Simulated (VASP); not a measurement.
Consider the following.

```
CELL_PARAMETERS angstrom
      0.00000     2.48893     2.48893
      2.48893     0.00000     2.48893
      2.48893     2.48893     0.00000
ATOMIC_POSITIONS crystal
  Pb 0.00000 0.00000 0.00000
```

Method: PBE GGA with D3 dispersion (zero damping), VASP's PBE PAW potentials (set 64) (plane waves; VASP). Numerical set-up: 520 eV cut-off, 13×13×13 Γ-centred mesh, first-order Methfessel-Paxton smearing of 0.10 eV, potentials Pb_d.

Give the energy at these volumes per atom, relative to the lowest: 28.87, 29.79, 30.71, 31.63, 32.56 Å³.

19.7, 5.2, 0.0, 2.6, 11.5 meV/atom. A third-order Birch-Murnaghan fit gives B0 = 43.5 GPa and B0′ = 5.7.

Measured: bulk modulus 47.0 GPa at 0 K (computed value off by -7.5 %), as given by H. Levämäki et al., Physical Review B (2014), arXiv:1402.3671 [corrected for temperature and zero-point phonon effects]; a 4.902 Å at 0 K (computed value 4.978 Å), as given by Gábor I. Csonka et al., Physical Review B (2009), arXiv:0903.4037 [low-temperature or extrapolated to 0 K; zero-point anharmonic expansion removed].

The compound is Pb in the fcc structure. It was relaxed first.
